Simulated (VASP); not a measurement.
# LiMg (R-3m) in VASP: a series of runs

LiMg is run at these levels: PBEsol; tasks: single point, relaxation of shape and atoms at fixed volume.

Program: VASP 6.6.1. These are calculated values, not measurements. Logs are shortened: lines on timing, memory, paths and dates and some standing lists are left out, and cuts for length are marked.

### 1 The cell of the first run

Symmetry: R-3m, No. 166, trigonal system. Conventional cell: a = 3.092 Å, b = 3.092 Å, c = 15.243 Å, α = 90.00°, β = 90.00°, γ = 120.00°. Li (site symmetry -3m) has 6 Li at 3.09 Å and 6 Mg at 3.10 Å within 4.1 Å. Mg (site symmetry -3m) has 6 Mg at 3.09 Å and 6 Li at 3.10 Å within 4.1 Å.

### 2 Single point, PBEsol

INCAR

```
PREC = Accurate
ENCUT = 520
EDIFF = 1E-6
ISMEAR = -1
SIGMA = 0.05
LREAL = False
LASPH = True
NELM = 60
ALGO = Normal
ISIF = 2
LWAVE = False
LCHARG = False
GGA = PS
NBANDS = 10
```

KPOINTS

```
regular mesh
0
Gamma
  14 14 14
```

POSCAR

```
LiMg
1.0
    1.5457510101      0.8924397618      5.0810520986
   -1.5457510101      0.8924397618      5.0810520986
    0.0000000000     -1.7848795236      5.0810520986
Li Mg
1 1
Direct
    0.0000000000      0.0000000000      0.0000000000
    0.5000000000      0.5000000000      0.5000000000
```

Potentials or basis: VASP PAW PBE potentials, release 64 (Li_sv, Mg).

The run is started by

```bash
> cat potpaw_PBE.64/Li_sv/POTCAR potpaw_PBE.64/Mg/POTCAR > POTCAR
> mpirun -np 1 vasp_std > vasp.out
```

OUTCAR:

```text
PREC = Accurate
   ENCUT = 520
   EDIFF = 1E-6
   ISMEAR = -1
   LREAL = False
   LASPH = True
   NELM = 60
   ISIF = 2
   GGA = PS

 ion  position               nearest neighbor table
   1  0.000  0.000  0.000-   2 3.10   2 3.10   2 3.10   2 3.10   2 3.10   2 3.10
   2  0.500  0.500  0.500-   1 3.10   1 3.10   1 3.10   1 3.10   1 3.10   1 3.10

  LATTYP: Found a trigonal (rhomboedric) cell.
 ALAT       =     5.3854326978
 COS(alpha) =     0.8352338978

  Lattice vectors:

 A1 = (   1.5457510101,   0.8924397618,   5.0810520986)
 A2 = (  -1.5457510101,   0.8924397618,   5.0810520986)
 A3 = (   0.0000000000,  -1.7848795236,   5.0810520986)

Analysis of symmetry for initial positions (statically):
=====================================================================
 Subroutine PRICEL returns:
 Original cell was already a primitive cell.

 Routine SETGRP: Setting up the symmetry group for a
 trigonal (rhombohedral) supercell.

 Subroutine GETGRP returns: Found 12 space group operations
 (whereof 12 operations were pure point group operations)
 out of a pool of 12 trial point group operations.

The static configuration has the point symmetry D_3d.

Analysis of symmetry for dynamics (positions and initial velocities):
=====================================================================
 Subroutine PRICEL returns:
 Original cell was already a primitive cell.

 Routine SETGRP: Setting up the symmetry group for a
 trigonal (rhombohedral) supercell.

 Subroutine GETGRP returns: Found 12 space group operations
 (whereof 12 operations were pure point group operations)
 out of a pool of 12 trial point group operations.

The dynamic configuration has the point symmetry D_3d.

 Subroutine INISYM returns: Found 12 space group operations
 (whereof 12 operations are pure point group operations),
 and found     1 'primitive' translations

----------------------------------------------------------------------------------------

                                     Primitive cell

  volume of cell :      42.0556

  direct lattice vectors                    reciprocal lattice vectors
     1.545751010  0.892439762  5.081052099     0.323467361  0.186753968  0.065603211
    -1.545751010  0.892439762  5.081052099    -0.323467361  0.186753968  0.065603211
     0.000000000 -1.784879524  5.081052099     0.000000000 -0.373507936  0.065603211

  length of vectors
     5.385432698  5.385432698  5.385432698     0.379225473  0.379225473  0.379225473

  position of ions in fractional coordinates (direct lattice)
     0.000000000  0.000000000  0.000000000
     0.500000000  0.500000000  0.500000000

  ion indices of the primitive-cell ions
   primitive index   ion index
                 1           1
                 2           2

----------------------------------------------------------------------------------------

 KPOINTS: regular mesh

Automatic generation of k-mesh.
 Grid dimensions read from file:
 generate k-points for:   14   14   14

 Generating k-lattice:

  Cartesian coordinates                     Fractional coordinates (reciprocal lattice)
     0.023104811  0.013339569  0.004685944     0.071428571 -0.000000000  0.000000000
    -0.023104811  0.013339569  0.004685944    -0.000000000  0.071428571  0.000000000
     0.000000000 -0.026679138  0.004685944     0.000000000  0.000000000  0.071428571

  Length of vectors
     0.027087534  0.027087534  0.027087534

  Shift w.r.t. Gamma in fractional coordinates (k-lattice)
     0.000000000  0.000000000  0.000000000

 Subroutine IBZKPT returns following result:
 ===========================================

 Found    288 irreducible k-points:

 Following reciprocal coordinates:
            Coordinates               Weight
  0.000000  0.000000  0.000000      1.000000
  0.071429 -0.000000  0.000000      6.000000
  0.142857  0.000000 -0.000000      6.000000
  0.214286  0.000000 -0.000000      6.000000
  0.285714  0.000000 -0.000000      6.000000
  0.357143  0.000000  0.000000      6.000000
[... 16 lines left out ...]
  0.214286  0.142857 -0.000000     12.000000
  0.285714  0.142857 -0.000000     12.000000
 [... further k-points ...]
   k-points           NKPTS =    288   k-points in BZ     NKDIM =    288   number of bands    NBANDS=     10
   number of dos      NEDOS =    301   number of ions     NIONS =      2
   total plane-waves  NPLWV =  64000
   dimension x,y,z NGX =    40 NGY =   40 NGZ =   40
   dimension x,y,z NGXF=    80 NGYF=   80 NGZF=   80
   ions per type =               1   1
   NGX,Y,Z   is equivalent  to a cutoff of  12.35, 12.35, 12.35 a.u.
   NGXF,Y,Z  is equivalent  to a cutoff of  24.70, 24.70, 24.70 a.u.
 SYSTEM =  unknown system
   PREC   = accura    normal or accurate (medium, high low for compatibility)
   ISTART =      0    job   : 0-new  1-cont  2-samecut
   ICHARG =      2    charge: 1-file 2-atom 10-const
   ISPIN  =      1    spin polarized calculation?
   LNONCOLLINEAR =      F non collinear calculations
   LSORBIT =      F    spin-orbit coupling
   LASPH  =      T    aspherical Exc in radial PAW
   ENCUT  =  520.0 eV  38.22 Ry    6.18 a.u.  10.01 10.01 10.01*2*pi/ulx,y,z
   NELM   =     60;   NELMIN=  2; NELMDL= -5     # of ELM steps
   EDIFF  = 0.1E-05   stopping-criterion for ELM
   LREAL  =      F    real-space projection
   EDIFFG = 0.1E-04   stopping-criterion for IOM
   NSW    =      0    number of steps for IOM
   IBRION =     -1    ionic relax: 0-MD 1-quasi-New 2-CG
   NFREE  =      0    steps in history (QN), initial steepest desc. (CG)
   ISIF   =      2    stress and relaxation
   ISYM   =      2    0-nonsym 1-usesym 2-fastsym
   POTIM  = 0.5000    time-step for ionic-motion
   TEBEG  =    0.0;   TEEND  =   0.0 temperature during run
   PSTRESS=    0.0 pullay stress
   NELECT =       5.0000    total number of electrons
   NUPDOWN=      -1.0000    fix difference up-down
   EMIN   =  10.00;   EMAX   =-10.00  energy-range for DOS
   EFERMI =   0.00;   METHOD = LEGACY
   ISMEAR =    -1;   SIGMA  =   0.05  broadening in eV -4-tet -1-fermi 0-gaus
   EFERMI_NEDOS =   21; number of points for ismear=-14 and -15
   IALGO  =     38    algorithm
   IMIX   =      4    mixing-type and parameters
     AMIX     =   0.40;   BMIX     =  1.00
     AMIX_MAG =   1.60;   BMIX_MAG =  1.00
  volume/ion in A,a.u.               =      21.03       141.90
  Fermi-wavevector in a.u.,A,eV,Ry     =   0.804990  1.521210  8.816692  0.648009
  Thomas-Fermi vector in A             =   1.913150
   LORBIT       =      0    0 simple, 1 ext, 2 COOP (PROOUT), +10 PAW based schemes
   GGA     = PS    functional components
   LHFCALC =     F    Hartree Fock is set to
   AEXX    =    0.0000 exact exchange contribution
   IVDW    =     0    specifies the selected vdW correction
   LEPSILON=     F    determine dielectric tensor
   LRPA    =     F    only Hartree local field effects (RPA)
 non-spin polarized calculation
  energy-cutoff  :      520.00
  volume of cell :       42.06
 maximum number of plane-waves:      1160
   NGX = 19   NGY = 19   NGZ = 19

 number of electron       5.0000004 magnetization

 Free energy of the ion-electron system (eV)
  ---------------------------------------------------
  ext. energy  EPLUGINS =         0.00000000
  ---------------------------------------------------
  free energy    TOTEN  =        -3.75954498 eV

  energy without entropy =       -3.75292390  energy(sigma->0) =       -3.75623444

 E-fermi :   1.7242     XC(G=0):  -7.9180

 val. band max:        1.7111358730   @ k =  -0.2857   0.4286   0.2143
 cond. band min:       1.7287261306   @ k =   0.3571   0.3571   0.0000
 fundamental gap:      0.0175902576
 Fermi energy:         1.7242199913

 k-point     1 :       0.0000    0.0000    0.0000
  band No.  band energies     occupation
      1     -44.0623      2.00000
      2      -4.0624      2.00000
      3       0.7779      2.00000
      4       2.7583      0.00000
      5      14.2708      0.00000
      6      14.2708      0.00000
      7      14.6821      0.00000
      8      14.6821      0.00000
      9      15.9362      0.00000
     10      16.4974      0.00000

 k-point     2 :       0.0714   -0.0000    0.0000
  band No.  band energies     occupation
      1     -44.0618      2.00000
      2      -3.9591      2.00000
      3       0.8543      2.00000
      4       2.8552      0.00000
      5      12.7431      0.00000
      6      13.5727      0.00000
      7      14.1241      0.00000
      8      14.6796      0.00000
      9      15.5456      0.00000
     10      16.2827      0.00000

 k-point     3 :       0.1429    0.0000   -0.0000
  band No.  band energies     occupation
      1     -44.0603      2.00000
      2      -3.6496      2.00000
      3       1.0828      1.99999
      4       3.1408      0.00000
      5      10.5493      0.00000
      6      12.5839      0.00000
      7      12.7210      0.00000
      8      13.8728      0.00000
      9      14.5546      0.00000
     10      15.6805      0.00000

 k-point     4 :       0.2143    0.0000   -0.0000
  band No.  band energies     occupation
      1     -44.0580      2.00000
      2      -3.1363      2.00000
      3       1.4607      1.98977
      4       3.5848      0.00000
      5       8.4651      0.00000
      6      10.7952      0.00000
      7      12.0010      0.00000
      8      12.9833      0.00000
      9      13.6994      0.00000
     10      15.2416      0.00000

 k-point     5 :       0.2857    0.0000   -0.0000
  band No.  band energies     occupation
      1     -44.0555      2.00000
      2      -2.4228      2.00000
      3       1.9793      0.01209
      4       4.0340      0.00000
      5       6.7270      0.00000
      6       9.1023      0.00000
      7      11.4456      0.00000
      8      12.2338      0.00000
      9      12.9467      0.00000
     10      14.2085      0.00000

 k-point     6 :       0.3571    0.0000    0.0000
  band No.  band energies     occupation
      1     -44.0532      2.00000
      2      -1.5151      2.00000
      3       2.5728      0.00000
      4       3.7573      0.00000
      5       6.0970      0.00000
      6       7.6278      0.00000
      7      11.0613      0.00000
      8      11.6712      0.00000
      9      11.9543      0.00000
     10      12.7479      0.00000
[... 183 lines left out ...]
 k-point    21 :      -0.0714    0.0714    0.0000
  band No.  band energies     occupation
      1     -44.0608      2.00000
      2      -3.7586      2.00000
      3       1.0800      1.99999
      4       2.9554      0.00000
      5      11.4358      0.00000
      6      12.2848      0.00000
      7      13.1294      0.00000
      8      13.7279      0.00000
      9      15.8548      0.00000
     10      16.0487      0.00000

 k-point    22 :       0.1429    0.1429   -0.0000
  band No.  band energies     occupation
      1     -44.0603      2.00000
      2      -3.6259      2.00000
      3       0.8420      2.00000
      4       3.4637      0.00000
      5      10.8411      0.00000
      6      11.9502      0.00000
      7      12.2659      0.00000
      8      14.2538      0.00000
      9      14.8317      0.00000
     10      15.2303      0.00000

 k-point    23 :       0.2143    0.1429   -0.0000
  band No.  band energies     occupation
      1     -44.0589      2.00000
      2      -3.3051      2.00000
      3       0.9777      2.00000
      4       3.8750      0.00000
      5       9.6774      0.00000
      6      10.7855      0.00000
      7      11.1635      0.00000
      8      13.3235      0.00000
      9      15.1014      0.00000
     10      15.4613      0.00000

 k-point    24 :       0.2857    0.1429   -0.0000
  band No.  band energies     occupation
      1     -44.0568      2.00000
      2      -2.7802      2.00000
      3       1.2812      1.99972
      4       4.4139      0.00000
      5       8.2209      0.00000
      6       9.4359      0.00000
      7      10.2975      0.00000
      8      11.7821      0.00000
      9      15.2754      0.00000
     10      15.5782      0.00000

 [... further k-points ...]
[... 5 lines left out ...]
  --------------------------------------------------------------------------------------
  -------------------------------------------------------------------------------------
  Total       -0.0557443     -0.0557443     -0.0667329      0.0000000     -0.0000000      0.0000000
  in kB       -2.1236734     -2.1236734     -2.5423034      0.0000000     -0.0000000      0.0000000
  external PRESSURE =      -2.2632168 kB  Pullay stress =       0.0000000 kB

 VOLUME and BASIS-vectors are now :
 -----------------------------------------------------------------------------
  energy-cutoff  :      520.00
  volume of cell :       42.06
      direct lattice vectors                 reciprocal lattice vectors
     1.545751010  0.892439762  5.081052099     0.323467361  0.186753968  0.065603211
    -1.545751010  0.892439762  5.081052099    -0.323467361  0.186753968  0.065603211
     0.000000000 -1.784879524  5.081052099     0.000000000 -0.373507936  0.065603211

 POSITION                                       TOTAL-FORCE (eV/Angst)
 -----------------------------------------------------------------------------------
      0.00000      0.00000      0.00000         0.000000      0.000000     -0.000000
      0.00000      0.00000      7.62158         0.000000      0.000000      0.000000
 -----------------------------------------------------------------------------------
    total drift:                               -0.000000     -0.000000     -0.000000

  FREE ENERGIE OF THE ION-ELECTRON SYSTEM (eV)
  ---------------------------------------------------
  free  energy   TOTEN  =        -3.7595449795 eV

  energy  without entropy=       -3.7529239011  energy(sigma->0) =       -3.75623444
```

Wall time 3.8 min (1 thread of Intel Xeon 8259CL, shared host); peak memory 0.33 GiB.

What came out:

```
Free energy            : -3.7595 eV
Band gap on the k mesh : zero (an odd number of electrons rules out a gap without spin polarisation)
```

Levels at points of the mesh, in eV from the Fermi level:
```csv
k point,band 1,band 2,band 3,band 4,band 5,band 6,band 7,band 8
"(0.00, 0.00, 0.00)",-45.79,-5.79,-0.95,1.03,12.55,12.55,12.96,12.96
"(0.50, 0.00, 0.00)",-45.78,-1.00,-0.78,2.42,3.63,5.93,7.81,9.05
"(0.50, 0.50, 0.00)",-45.78,-1.02,0.17,0.78,3.04,7.79,7.95,8.08
"(0.50, 0.50, 0.50)",-45.79,-5.32,-3.04,5.69,7.32,11.76,11.76,13.89
```

Caveat: the cutoff is under 1.25 times the usual one of these potentials, so pressure, stress and relaxed cells hold a basis-set (Pulay) error; the PAW data sets were made with another functional, which shifts forces and pressure a little.

### 3 Single point, PBEsol

INCAR

```
SYSTEM = LiMg
PREC     = Accurate       ! precision mode
ENCUT    = 520            ! plane-wave cutoff, eV
EDIFF    = 1E-7           ! SCF threshold, eV
ISMEAR   = -1             ! smearing method
SIGMA    = 0.05           ! smearing width, eV
LREAL    = .False.        ! projectors in reciprocal space
LASPH    = .True.         ! aspherical terms in the spheres
NELM     = 100            ! most SCF steps
ALGO     = Normal         ! electronic algorithm
ISIF     = 2              ! what is computed and relaxed
LWAVE    = .False.        ! write WAVECAR
LCHARG   = .True.         ! write CHGCAR
GGA      = PS             ! functional
LELF     = .True.         ! ELF
LVHAR    = .True.       
NBANDS   = 10             ! bands
```

KPOINTS

```
regular mesh
0
Gamma
  14 14 14
  0 0 0
```

POSCAR is that of step 2.

Potentials or basis: VASP PAW PBE potentials, release 64 (Li_sv, Mg).

The run is started by

```bash
> cat potpaw_PBE.64/Li_sv/POTCAR potpaw_PBE.64/Mg/POTCAR > POTCAR
> mpirun -np 1 vasp_std > vasp.out
```

It took 3.7 min on 1 thread of Intel Xeon 8259CL, shared host; peak memory 0.33 GiB.

It converged, with:

```
Free energy            : -3.7595 eV
Band gap on the k mesh : zero (an odd number of electrons rules out a gap without spin polarisation)
```

Levels at points of the mesh, in eV from the Fermi level:
```tsv
k point	band 1	band 2	band 3	band 4	band 5	band 6	band 7
(0.00, 0.00, 0.00)	-45.79	-5.79	-0.95	1.03	12.55	12.55	12.96
(0.50, 0.00, 0.00)	-45.78	-1.00	-0.78	2.42	3.63	5.93	7.81
(0.50, 0.50, 0.00)	-45.78	-1.02	0.17	0.78	3.04	7.79	7.95
(0.50, 0.50, 0.50)	-45.79	-5.32	-3.04	5.69	7.32	11.76	11.76
```

Caveat: the cutoff is under 1.25 times the usual one of these potentials, so pressure, stress and relaxed cells hold a basis-set (Pulay) error; the PAW data sets were made with another functional, which shifts forces and pressure a little.

### 4 Relaxation of shape and atoms at fixed volume, PBEsol

This run uses another cell than the first one, of 10.51 Å³/atom.

INCAR

```
SYSTEM = LiMg
PREC     = Accurate       ! precision mode
ENCUT    = 600            ! plane-wave cutoff, eV
EDIFF    = 1E-7           ! SCF threshold, eV
ISMEAR   = -1             ! smearing method
SIGMA    = 0.05           ! smearing width, eV
LREAL    = .FALSE.        ! projectors in reciprocal space
LASPH    = .TRUE.         ! aspherical terms in the spheres
NELM     = 60             ! most SCF steps
ALGO     = Normal         ! electronic algorithm
ISIF     = 4              ! what is computed and relaxed
LWAVE    = .FALSE.        ! write WAVECAR
LCHARG   = .FALSE.        ! write CHGCAR
GGA      = PS             ! functional
IBRION   = 2              ! ionic algorithm
NSW      = 50             ! ionic steps
EDIFFG   = -0.01          ! ionic threshold
```

KPOINTS

```
Automatic mesh
0
G
  14 14 14
  0 0 0
```

POSCAR

```
LiMg
1.0
    1.2268633898      0.7083299083      4.0328337232
   -1.2268633898      0.7083299083      4.0328337232
    0.0000000000     -1.4166598167      4.0328337232
Li Mg
1 1
Direct
    0.0000000000      0.0000000000      0.0000000000
    0.5000000000      0.5000000000      0.5000000000
```

The run is started by

```bash
> cat potpaw_PBE.64/Li_sv/POTCAR potpaw_PBE.64/Mg/POTCAR > POTCAR
> mpirun -np 1 vasp_std > vasp.out
```

Wall time 6.4 min (1 thread of Intel Xeon 8259CL, shared host); peak memory 0.26 GiB.

The run converged. Its results:

```
Free energy               : -1.4981 eV
Energy gained by relaxing : 49.7 meV/atom
Ionic steps               : 5
Pressure after relaxing   : 58.5 GPa
Band gap on the k mesh    : zero (an odd number of electrons rules out a gap without spin polarisation)
```

Stress tensor (GPa, compression positive):
```
58.58  0.00  0.00
 0.00 58.58  0.00
 0.00  0.00 58.37
```

The path:
```csv
step,energy change (eV),largest force (eV/Å),pressure (GPa),volume (Å³)
1,0.0000,0.0000,62.48,21.03
2,-0.0657,0.0000,60.85,21.03
3,-0.0927,0.0000,59.62,21.03
4,-0.0916,0.0000,57.30,21.03
5,-0.0995,0.0000,58.51,21.03
```

Final structure:
```
Li Mg
1.0
     1.29193    0.74590    3.63685
    -1.29193    0.74590    3.63685
     0.00000   -1.49179    3.63685
Li Mg
1 1
Direct
  0.00000 0.00000 0.00000
  0.50000 0.50000 0.50000
```

Levels at points of the mesh, in eV from the Fermi level:
```tsv
k point	band 1	band 2	band 3	band 4	band 5	band 6
(0.00, 0.00, 0.00)	-45.20	-7.75	-0.01	3.88	16.81	16.81
(0.50, 0.00, 0.00)	-45.11	-2.13	-0.92	3.39	7.01	9.92
(0.50, 0.50, 0.00)	-45.11	-2.13	1.12	1.42	4.42	11.40
(0.50, 0.50, 0.50)	-45.20	-6.93	-3.55	11.68	14.74	15.59
```

Caveat: the cutoff is under 1.25 times the usual one of these potentials, so pressure, stress and relaxed cells hold a basis-set (Pulay) error; the PAW data sets were made with another functional, which shifts forces and pressure a little.
